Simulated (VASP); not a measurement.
# MgRe2: accuracy against cost in the speed settings and SCF threshold, part 4 of 5

Aim: find what the speed settings and SCF threshold change for MgRe2, and what they cost. The atoms are off their equilibrium sites, so that forces can be compared too. The series runs use PBE, on a cell relaxed with PBE. The cell is invented: it takes the structure of a Materials Project entry for MgPt2 (space group 189 there), with some of its atoms replaced by other elements, volume scaled by an estimate. It may not be a known or stable phase.

VASP 6.6.1; PBE; plane waves and PAW (Re, Mg); invented cell.

Still holding for the runs below: The k-mesh is coarse for a metal.

So far. Step 12 (Speed settings: NSIM = 8): Against the first of the series the energy stays within 0.01 meV an atom and the pressure within 0.01 GPa, after 14 cycles in 19 s.

## (13) Speed settings: ALGO = Fast

INCAR

```
SYSTEM = MgRe2
PREC = Accurate
ENCUT = 400
EDIFF = 1E-06
NELM = 100
ISMEAR = -1
SIGMA = 0.05
LREAL = .FALSE.
ALGO = Fast
GGA = PE
NBANDS = 22
LORBIT = 11
LWAVE = .FALSE.
LCHARG = .FALSE.
KPAR = 8
ISIF = 2
```

POSCAR

```
MgRe2
1.0
    4.8419772759      0.0000000000      0.0000000000
   -2.4209886380      4.1932748559      0.0000000000
    0.0000000000      0.0000000000      4.5511112812
Re Mg
4 2
Direct
    0.0111840000      0.0025850000      0.5014840000
    0.0032850000      0.3363670000      0.0052090000
    0.3389800000      0.0148830000     -0.0059470000
    0.6716650000      0.6627630000      0.0009430000
    0.3237780000      0.6646010000      0.4976600000
    0.6572690000      0.3349240000      0.5075170000
```

KPOINTS

```
Automatic mesh
0
Gamma
5 5 4
0 0 0
```

The projector-augmented-wave data sets are Re and Mg (PBE family, release 64).

Command:

```bash
$ mpirun -np 8 vasp_std
```

The log of the run:

```text
[... set-up lines as in an earlier step ...]
 entering main loop
       N       E                     dE             d eps       ncg     rms          rms(c)
[... 5 cycles as in an earlier step ...]
RMM:   6    -0.506484728818E+02    0.31320E+01   -0.12137E+00  2493   0.456E+01    0.138E+01
RMM:   7    -0.507349900846E+02   -0.86517E-01   -0.12853E+01  3395   0.373E+01    0.452E+00
RMM:   8    -0.506477022983E+02    0.87288E-01   -0.13184E+00  3313   0.150E+01    0.171E+00
RMM:   9    -0.506140582540E+02    0.33644E-01   -0.51180E-01  3612   0.605E+00    0.200E+00
[...]
RMM:  24    -0.505871218915E+02   -0.22424E-05   -0.23120E-05  2337   0.707E-02    0.133E-02
RMM:  25    -0.505871240196E+02   -0.21280E-05   -0.20869E-05  2362   0.700E-02    0.105E-02
RMM:  26    -0.505871249876E+02   -0.96806E-06   -0.89457E-06  2215   0.695E-02
   1 F= -.50587125E+02 E0= -.50572916E+02  d E =-.284178E-01
```

The job ended after 30 s (8 MPI ranks of AMD EPYC 7R43, shared host; peak memory 1.5 GiB; 3.8 min of CPU time).

From OUTCAR (step 13):

```text
  Total       -0.0955302     -0.0344305      0.1472912      0.1945356      0.1224362     -0.3173493
  in kB       -1.6563713     -0.5969804      2.5538408      3.3729984      2.1228874     -5.5024307
  external PRESSURE =       0.1001630 kB  Pullay stress =       0.0000000 kB

 POSITION                                       TOTAL-FORCE (eV/Angst)
 -----------------------------------------------------------------------------------
      0.04789      0.01084      2.28231        -0.913009     -0.069561     -0.045699
     -0.79843      1.41048      0.02371         0.028797     -0.196577     -0.143013
      1.60530      0.06241      4.52405         0.059645     -0.570799      0.404376
      1.64764      2.77915      0.00429        -0.196780      0.570064      0.095595
     -0.04127      2.78685      2.26491         0.406021      0.230405      0.106619
      2.37163      1.40443      2.30977         0.615326      0.036468     -0.417877
 -----------------------------------------------------------------------------------
    total drift:                               -0.000033      0.000029     -0.000136

  FREE ENERGIE OF THE ION-ELECTRON SYSTEM (eV)
  ---------------------------------------------------
  free  energy   TOTEN  =       -50.5871249876 eV

  energy  without entropy=      -50.5587072196  energy(sigma->0) =      -50.57291610

[... 2 parts as in an earlier step ...]

[... 1 further part left out ...]
[key lines of the parts left out:]
E-fermi :   6.3767
```

Against the first of the series the energy stays within 0.01 meV an atom; the pressure moves by +0.01 GPa, after 26 cycles in 30 s.

## (14) Speed settings: ISYM = 0

Changes to INCAR since step 13:

```diff
@@ -8,3 +8,3 @@
 LREAL = .FALSE.
-ALGO = Fast
+ALGO = Normal
 GGA = PE
@@ -16 +16,2 @@
 ISIF = 2
+ISYM = 0
```

POSCAR is that of step 13.

KPOINTS is that of step 13.

Command:

```bash
$ mpirun -np 8 vasp_std
```

The log of the run:

```text
[... set-up lines as in an earlier step ...]
 entering main loop
       N       E                     dE             d eps       ncg     rms          rms(c)
[... 5 cycles as in an earlier step ...]
DAV:   6    -0.511765766247E+02    0.26039E+01   -0.65836E+00  4320   0.508E+01    0.157E+01
DAV:   7    -0.510120648934E+02    0.16451E+00   -0.30058E+00  4224   0.361E+01    0.624E+00
[... 1 cycle as in an earlier step ...]
DAV:   9    -0.505937540861E+02    0.27005E-01   -0.19341E-01  4008   0.435E+00    0.741E-01
DAV:  10    -0.505885843724E+02    0.51697E-02   -0.18938E-02  4136   0.380E+00    0.368E-01
DAV:  11    -0.505874520977E+02    0.11323E-02   -0.49774E-03  4256   0.162E+00    0.214E-01
[... 1 cycle as in an earlier step ...]
DAV:  13    -0.505871284431E+02   -0.50686E-08   -0.16799E-04  4248   0.258E-01    0.452E-02
DAV:  14    -0.505871267855E+02    0.16576E-05   -0.11728E-05  2776   0.882E-02    0.181E-02
DAV:  15    -0.505871260185E+02    0.76701E-06   -0.16509E-06  2064   0.551E-02
   1 F= -.50587126E+02 E0= -.50572915E+02  d E =-.284222E-01
```

It took 19 s on 8 MPI ranks; peak memory 1.5 GiB; 2.5 min of CPU time.

From OUTCAR (step 14):

```text
  Total       -0.1040417     -0.0404745      0.1467286      0.1959020      0.1234963     -0.3168240
  in kB       -1.8039502     -0.7017767      2.5440864      3.3966901      2.1412681     -5.4933230
  external PRESSURE =       0.0127865 kB  Pullay stress =       0.0000000 kB

  FREE ENERGIE OF THE ION-ELECTRON SYSTEM (eV)
  ---------------------------------------------------
  free  energy   TOTEN  =       -50.5871260185 eV

  energy  without entropy=      -50.5587038073  energy(sigma->0) =      -50.57291491

[... 3 parts as in an earlier step ...]

[... 1 further part left out ...]
[key lines of the parts left out:]
E-fermi :   6.3766
```

Against the first of the series the energy stays within 0.01 meV an atom and the pressure within 0.01 GPa, after 15 cycles in 19 s.

## (15) Speed settings: PREC = Normal

Changes to INCAR since step 14:

```diff
@@ -1,3 +1,3 @@
 SYSTEM = MgRe2
-PREC = Accurate
+PREC = Normal
 ENCUT = 400
@@ -16,2 +16 @@
 ISIF = 2
-ISYM = 0
```

POSCAR is that of step 14.

KPOINTS is that of step 14.

Command:

```bash
$ mpirun -np 8 vasp_std
```

The log of the run:

```text
[... set-up lines as in an earlier step ...]
 entering main loop
       N       E                     dE             d eps       ncg     rms          rms(c)
DAV:   1     0.125922846766E+03    0.12592E+03   -0.11666E+04  4474   0.149E+03
DAV:   2    -0.310793952927E+02   -0.15700E+03   -0.14541E+03  4368   0.734E+02
DAV:   3    -0.502805849679E+02   -0.19201E+02   -0.16462E+02  3930   0.262E+02
DAV:   4    -0.534894832102E+02   -0.32089E+01   -0.28985E+01  4284   0.697E+01
[...]
DAV:  13    -0.505871118695E+02   -0.37912E-08   -0.16799E-04  4248   0.258E-01    0.452E-02
DAV:  14    -0.505871102130E+02    0.16565E-05   -0.11728E-05  2776   0.882E-02    0.181E-02
DAV:  15    -0.505871094468E+02    0.76617E-06   -0.16507E-06  2064   0.551E-02
   1 F= -.50587109E+02 E0= -.50572898E+02  d E =-.284222E-01
```

Elapsed: 12 s, on 8 MPI ranks; peak memory 1.2 GiB; 88 s of CPU time.

From OUTCAR (step 15):

```text
  Total       -0.1044524     -0.0403865      0.1468956      0.1961052      0.1234619     -0.3168510
  in kB       -1.8110717     -0.7002499      2.5469812      3.4002126      2.1406707     -5.4937908
  external PRESSURE =       0.0118865 kB  Pullay stress =       0.0000000 kB

 POSITION                                       TOTAL-FORCE (eV/Angst)
 -----------------------------------------------------------------------------------
      0.04789      0.01084      2.28231        -0.911597     -0.069639     -0.045643
     -0.79843      1.41048      0.02371         0.027766     -0.194970     -0.143249
      1.60530      0.06241      4.52405         0.061180     -0.570874      0.404468
      1.64764      2.77915      0.00429        -0.197873      0.568550      0.095625
     -0.04127      2.78685      2.26491         0.405494      0.230726      0.106619
      2.37163      1.40443      2.30977         0.615030      0.036208     -0.417820
 -----------------------------------------------------------------------------------
    total drift:                                0.001626     -0.000276      0.000005

  FREE ENERGIE OF THE ION-ELECTRON SYSTEM (eV)
  ---------------------------------------------------
  free  energy   TOTEN  =       -50.5871094468 eV

  energy  without entropy=      -50.5586872957  energy(sigma->0) =      -50.57289837

[... 2 parts as in an earlier step ...]

[... 1 further part left out ...]
[key lines of the parts left out:]
E-fermi :   6.3766
```

Against the first of the series the energy stays within 0.01 meV an atom and the pressure within 0.01 GPa, after 15 cycles in 12 s.

## (16) Speed settings: LPLANE off

Changes to INCAR since step 15:

```diff
@@ -1,3 +1,3 @@
 SYSTEM = MgRe2
-PREC = Normal
+PREC = Accurate
 ENCUT = 400
@@ -16 +16,2 @@
 ISIF = 2
+LPLANE = .FALSE.
```

POSCAR is that of step 15.

KPOINTS is that of step 15.

Command:

```bash
$ mpirun -np 8 vasp_std
```

The log of the run:

```text
[... set-up lines as in an earlier step ...]
 entering main loop
       N       E                     dE             d eps       ncg     rms          rms(c)
[... 15 cycles as in an earlier step ...]
   1 F= -.50587126E+02 E0= -.50572915E+02  d E =-.284222E-01
```

Elapsed: 19 s, on 8 MPI ranks; peak memory 1.6 GiB; 2.4 min of CPU time.

From OUTCAR (step 16):

```text
[... 6 parts as in an earlier step ...]

[... 1 further part left out ...]
[key lines of the parts left out:]
E-fermi :   6.3766
```

Against the first of the series the energy stays within 0.01 meV an atom and the pressure within 0.01 GPa, after 15 cycles in 19 s.

## (17) The speed settings series as a table

This step: convergence of PBE results with the speed; plane waves and PAW; invented cell (VASP 6.6.1).

Derived from the runs above.

Differences are taken from the run with PREC = Normal. Results of the series, by row:

```csv
setting,status,energy less the reference (meV/atom),pressure (GPa),largest force difference (meV/Å),SCF cycles,wall time (s)
"KPAR = 1, NCORE = 1",converged,-0.003015,-0.003523,0.35,15,18
"KPAR = 1, NCORE = 2",converged,-0.003015,-0.003523,0.35,15,17.4
"KPAR = 1, NCORE = 8",converged,-0.002757,0.001279,0.107,15,18.2
"KPAR = 2, NCORE = 1",converged,-0.003015,-0.003523,0.35,15,16.6
"KPAR = 2, NCORE = 4",converged,-0.002757,0.001279,0.107,15,14.2
"KPAR = 8, NCORE = 1",converged,-0.002757,0.001279,0.107,15,17.6
LREAL = Auto,converged,0.04962,8.58e-4,3.197,16,31
NSIM = 1,converged,-0.0028,0.006303,1.857,16,17.4
NSIM = 8,converged,-0.003772,-0.002858,1.251,14,19.4
ALGO = Fast,converged,-0.002955,0.01002,1.607,26,30
ISYM = 0,converged,-0.002757,0.001279,0.107,15,19.4
PREC = Normal,converged,0,0.001189,0,15,11.8
LPLANE = .FALSE.,converged,-0.002757,0.001279,0.107,15,18.6
```

## (18) SCF threshold: EDIFF = 0.01

This step: PBE; plane waves and PAW (Re, Mg); invented cell (VASP 6.6.1).

EDIFF stops the electronic loop; forces need it tighter than energies do.

Changes to INCAR since step 16:

```diff
@@ -3,3 +3,3 @@
 ENCUT = 400
-EDIFF = 1E-06
+EDIFF = 0.01
 NELM = 100
@@ -16,2 +16 @@
 ISIF = 2
-LPLANE = .FALSE.
```

POSCAR is that of step 16.

KPOINTS is that of step 16.

Command:

```bash
$ mpirun -np 8 vasp_std
```

The log of the run:

```text
[... set-up lines as in an earlier step ...]
 entering main loop
       N       E                     dE             d eps       ncg     rms          rms(c)
[... 8 cycles as in an earlier step ...]
DAV:   9    -0.505932033326E+02    0.27556E-01   -0.18790E-01  3738   0.435E+00    0.754E-01
DAV:  10    -0.505870804879E+02    0.61228E-02   -0.69519E-03  1878   0.422E+00
   1 F= -.50587080E+02 E0= -.50572987E+02  d E =-.281877E-01
```

Wall time 13 s (8 MPI ranks); peak memory 1.5 GiB.

Parts of OUTCAR (step 18):

```text
   NELECT =      32.0000    total number of electrons

 E-fermi :   6.3748

 k-point     1 :       0.0000    0.0000    0.0000
  band No.  band energies     occupation
    ...
     11       4.1163      2.00000
     12       4.2024      2.00000
     13       5.1319      2.00000
     14       5.1964      2.00000
     15       6.0171      1.99844
     16       6.8509      0.00015
     17       6.9736      0.00001
     18       7.0654      0.00000
     19       7.1426      0.00000
     20       7.1674      0.00000
    ...

  Total       -0.4125792     -0.3389690     -0.1330530      0.2021530      0.1261810     -0.3068647
  in kB       -7.1535950     -5.8772896     -2.3069680      3.5050738      2.1878169     -5.3206415
  external PRESSURE =      -5.1126175 kB  Pullay stress =       0.0000000 kB

 POSITION                                       TOTAL-FORCE (eV/Angst)
 -----------------------------------------------------------------------------------
      0.04789      0.01084      2.28231        -0.938752     -0.068594     -0.049136
     -0.79843      1.41048      0.02371         0.016841     -0.174441     -0.143207
      1.60530      0.06241      4.52405         0.102843     -0.574304      0.406612
      1.64764      2.77915      0.00429        -0.213953      0.553496      0.096392
     -0.04127      2.78685      2.26491         0.411725      0.240685      0.105594
      2.37163      1.40443      2.30977         0.621295      0.023159     -0.416254
 -----------------------------------------------------------------------------------
    total drift:                               -0.033350      0.008195      0.004702

  FREE ENERGIE OF THE ION-ELECTRON SYSTEM (eV)
  ---------------------------------------------------
  free  energy   TOTEN  =       -50.5870804879 eV

  energy  without entropy=      -50.5588928142  energy(sigma->0) =      -50.57298665

[... 8 parts as in an earlier step ...]

[... 9 further parts left out ...]
```

This step gave:

```
SCF cycles              : 10
energy at zero smearing : -50.5730 eV
Fermi energy            : 6.375 eV
pressure                : -0.5113 GPa
```

The series starts at -8.4288 eV an atom and -0.51 GPa, after 10 cycles in 13 s.

## (19) SCF threshold: EDIFF = 0.001

Changes to INCAR since step 18:

```diff
@@ -3,3 +3,3 @@
 ENCUT = 400
-EDIFF = 0.01
+EDIFF = 0.001
 NELM = 100
```

POSCAR is that of step 18.

KPOINTS is that of step 18.

Command:

```bash
$ mpirun -np 8 vasp_std
```

The log of the run:

```text
[... set-up lines as in an earlier step ...]
 entering main loop
       N       E                     dE             d eps       ncg     rms          rms(c)
[... 9 cycles as in an earlier step ...]
DAV:  10    -0.505880211906E+02    0.57329E-02   -0.13311E-02  3128   0.380E+00    0.391E-01
DAV:  11    -0.505868033927E+02    0.12178E-02   -0.27129E-03  2216   0.160E+00    0.339E-01
DAV:  12    -0.505868386753E+02   -0.35283E-04   -0.39026E-03  2366   0.786E-01
   1 F= -.50586839E+02 E0= -.50572800E+02  d E =-.280775E-01
```

Wall time 15 s (8 MPI ranks); peak memory 1.5 GiB.

Parts of OUTCAR (step 19):

```text
  Total       -0.1580303     -0.0877157      0.0284931      0.1943158      0.1217665     -0.3183158
  in kB       -2.7400426     -1.5208773      0.4940341      3.3691875      2.1112758     -5.5191884
  external PRESSURE =      -1.2556286 kB  Pullay stress =       0.0000000 kB

 POSITION                                       TOTAL-FORCE (eV/Angst)
 -----------------------------------------------------------------------------------
      0.04789      0.01084      2.28231        -0.906168     -0.069641     -0.046493
     -0.79843      1.41048      0.02371         0.026782     -0.195313     -0.142139
      1.60530      0.06241      4.52405         0.061635     -0.575155      0.405714
      1.64764      2.77915      0.00429        -0.199365      0.572274      0.095178
     -0.04127      2.78685      2.26491         0.403724      0.230121      0.106413
      2.37163      1.40443      2.30977         0.613391      0.037714     -0.418671
 -----------------------------------------------------------------------------------
    total drift:                                0.005852     -0.003394      0.000244

  FREE ENERGIE OF THE ION-ELECTRON SYSTEM (eV)
  ---------------------------------------------------
  free  energy   TOTEN  =       -50.5868386753 eV

  energy  without entropy=      -50.5587611274  energy(sigma->0) =      -50.57279990

[... 2 parts as in an earlier step ...]

[... 1 further part left out ...]
[key lines of the parts left out:]
E-fermi :   6.3762
```

Against the run before the energy moves by +0.03 meV an atom and the pressure by +0.39 GPa, after 12 cycles in 15 s.

## (20) SCF threshold: EDIFF = 1E-04

Changes to INCAR since step 19:

```diff
@@ -3,3 +3,3 @@
 ENCUT = 400
-EDIFF = 0.001
+EDIFF = 1E-04
 NELM = 100
```

POSCAR is that of step 19.

KPOINTS is that of step 19.

Command:

```bash
$ mpirun -np 8 vasp_std
```

The log of the run:

```text
[... set-up lines as in an earlier step ...]
 entering main loop
       N       E                     dE             d eps       ncg     rms          rms(c)
[... 10 cycles as in an earlier step ...]
DAV:  11    -0.505874360567E+02    0.11483E-02   -0.48167E-03  4104   0.162E+00    0.215E-01
DAV:  12    -0.505870772738E+02    0.35878E-03   -0.60136E-04  2768   0.443E-01    0.902E-02
DAV:  13    -0.505870756192E+02    0.16546E-05   -0.11337E-04  2040   0.374E-01
   1 F= -.50587076E+02 E0= -.50572822E+02  d E =-.285078E-01
```

The job ended after 16 s (8 MPI ranks; peak memory 1.5 GiB).

OUTCAR, selected parts (step 20):

```text
  Total       -0.0793420     -0.0247275      0.1312044      0.1964703      0.1234782     -0.3170769
  in kB       -1.3756895     -0.4287438      2.2749170      3.4065430      2.1409538     -5.4977079
  external PRESSURE =       0.1568279 kB  Pullay stress =       0.0000000 kB

 POSITION                                       TOTAL-FORCE (eV/Angst)
 -----------------------------------------------------------------------------------
      0.04789      0.01084      2.28231        -0.922598     -0.069601     -0.046577
     -0.79843      1.41048      0.02371         0.031776     -0.197129     -0.142450
      1.60530      0.06241      4.52405         0.059736     -0.572717      0.404671
      1.64764      2.77915      0.00429        -0.194882      0.573117      0.095965
     -0.04127      2.78685      2.26491         0.408304      0.228645      0.106345
      2.37163      1.40443      2.30977         0.617665      0.037685     -0.417955
 -----------------------------------------------------------------------------------
    total drift:                               -0.010414      0.001660      0.000926

  FREE ENERGIE OF THE ION-ELECTRON SYSTEM (eV)
  ---------------------------------------------------
  free  energy   TOTEN  =       -50.5870756192 eV

  energy  without entropy=      -50.5585677799  energy(sigma->0) =      -50.57282170

[... 2 parts as in an earlier step ...]

[... 1 further part left out ...]
[key lines of the parts left out:]
E-fermi :   6.3768
```

Against the run before the energy stays within 0.01 meV an atom; the pressure moves by +0.14 GPa, after 13 cycles in 16 s.

## (21) SCF threshold: EDIFF = 1E-05

Changes to INCAR since step 20:

```diff
@@ -3,3 +3,3 @@
 ENCUT = 400
-EDIFF = 1E-04
+EDIFF = 1E-05
 NELM = 100
```

POSCAR is that of step 20.

KPOINTS is that of step 20.

Command:

```bash
$ mpirun -np 8 vasp_std
```

The log of the run:

```text
[... set-up lines as in an earlier step ...]
 entering main loop
       N       E                     dE             d eps       ncg     rms          rms(c)
[... 12 cycles as in an earlier step ...]
DAV:  13    -0.505871208253E+02    0.76117E-05   -0.91786E-05  2776   0.258E-01
   1 F= -.50587121E+02 E0= -.50572880E+02  d E =-.284811E-01
```

It took 16 s on 8 MPI ranks; peak memory 1.6 GiB.

(Part 4 of 5 ends here.)

[Lines on the potential files, build, host, timing and source positions are cut from VASP's logs without a mark.]

[Logs are printed without paths, hosts, clocks, repeated set-up lines and the standing remarks that a program may print on its own settings, such as how far it seeks lower states.]

[Hosts, paths, dates, database ids (printed as entryN), source tags and the programs' standing remarks are cut or masked in the printed files.]

[A measured line is paired with the nearest computed mode of its activity, which favours agreement.]

[In band tables of VASP the shares of atoms and orbitals are scaled to a sum of 1 inside the atoms' spheres.]
